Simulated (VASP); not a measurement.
## ScIn: relaxation of the atoms with PBEsol

Slab: ScIn, a slab with vacuum.

```xyz
6
Lattice="3.1949 0.0000 0.0000 0.0000 3.1949 0.0000 0.0000 0.0000 25.9493" Properties=species:S:1:pos:R:3 pbc="T T T"
In    1.5975    1.5975    7.5000
In    1.5975    1.5975   11.8797
In    1.5975    1.5975   16.2595
Sc    0.0000    0.0000    9.6899
Sc    0.0000    0.0000   14.0696
Sc    0.0000    0.0000   18.4493
```

The cell isn't the ideal one: the (0 0 1) slab of ScIn, cut from the database cell, not relaxed.

```
Program                   : VASP 6.6.1
Task                      : relaxation of the atoms
Functional                : PBEsol
Potentials or basis       : VASP PAW PBE potentials, release 64 (In_d, Sc_sv)
Cutoff                    : 520 eV
k mesh                    : 8 × 8 × 1
Occupations               : gaussian, width 0.05 eV
Spin                      : no spin polarisation
Dipole correction         : yes
Atoms held fixed (from 0) : [0, 3, 1]
Further INCAR settings    : ALGO = Normal; EDIFF = 1e-06; IBRION = 2; EDIFFG = -0.02; NSW = 40
```

The energy gained by relaxing is 7.9 meV/atom, the ionic steps are 13 and the band gap on the k mesh is none (metal or under the smearing width).

Step by step:
| step | energy change (eV) | largest force (eV/Å) | pressure (GPa) |
| --- | --- | --- | --- |
| 1 | 0.0000 | 0.3758 | -1.70 |
| 2 | -0.0067 | 0.3196 | -1.66 |
| 3 | -0.0184 | 0.2939 | -1.50 |
| 4 | -0.0192 | 0.2958 | -1.45 |
| 5 | -0.0241 | 0.2934 | -1.40 |
| 6 | -0.0308 | 0.2921 | -1.23 |
| 7 | -0.0367 | 0.2908 | -1.18 |
| 8 | -0.0464 | 0.2963 | -1.01 |
| 9 | -0.0466 | 0.2991 | -0.97 |
| 10 | -0.0474 | 0.3046 | -0.88 |
| 11 | -0.0474 | 0.3042 | -0.89 |
| 12 | -0.0476 | 0.3023 | -0.86 |
| 13 | -0.0476 | 0.3035 | -0.87 |

Final structure:
```cif
data_structure
_symmetry_space_group_name_H-M 'P 1'
_symmetry_Int_Tables_number 1
_cell_length_a 3.1949
_cell_length_b 3.1949
_cell_length_c 25.9493
_cell_angle_alpha 90.000
_cell_angle_beta 90.000
_cell_angle_gamma 90.000
_cell_volume 264.88
loop_
_atom_site_label
_atom_site_type_symbol
_atom_site_fract_x
_atom_site_fract_y
_atom_site_fract_z
_atom_site_occupancy
In1 In 0.50000 0.50000 0.28902 1
In2 In 0.50000 0.50000 0.45780 1
In3 In 0.50000 0.50000 0.62022 1
Sc1 Sc 0.00000 0.00000 0.37341 1
Sc2 Sc 0.00000 0.00000 0.53896 1
Sc3 Sc 0.00000 0.00000 0.69949 1
```

Levels at points of the mesh, in eV from the Fermi level:
```
           k point  band 34  band 35  band 36  band 37  band 38  band 39
(0.00, 0.00, 0.00)    -0.12    -0.08    -0.07    -0.04     0.28     0.95
(0.50, 0.00, 0.00)    -1.33    -1.04    -0.38     0.04     0.20     0.21
(0.50, 0.50, 0.00)    -1.45    -0.63    -0.63    -0.33     0.83     1.01
```

Wall time 53 min on 1 thread of AMD EPYC 7R43 64-Core Processor (Zen 3), on a shared host, peak memory 0.38 GiB.

Caveat: the PAW data sets were made with another functional, which shifts forces and pressure a little.
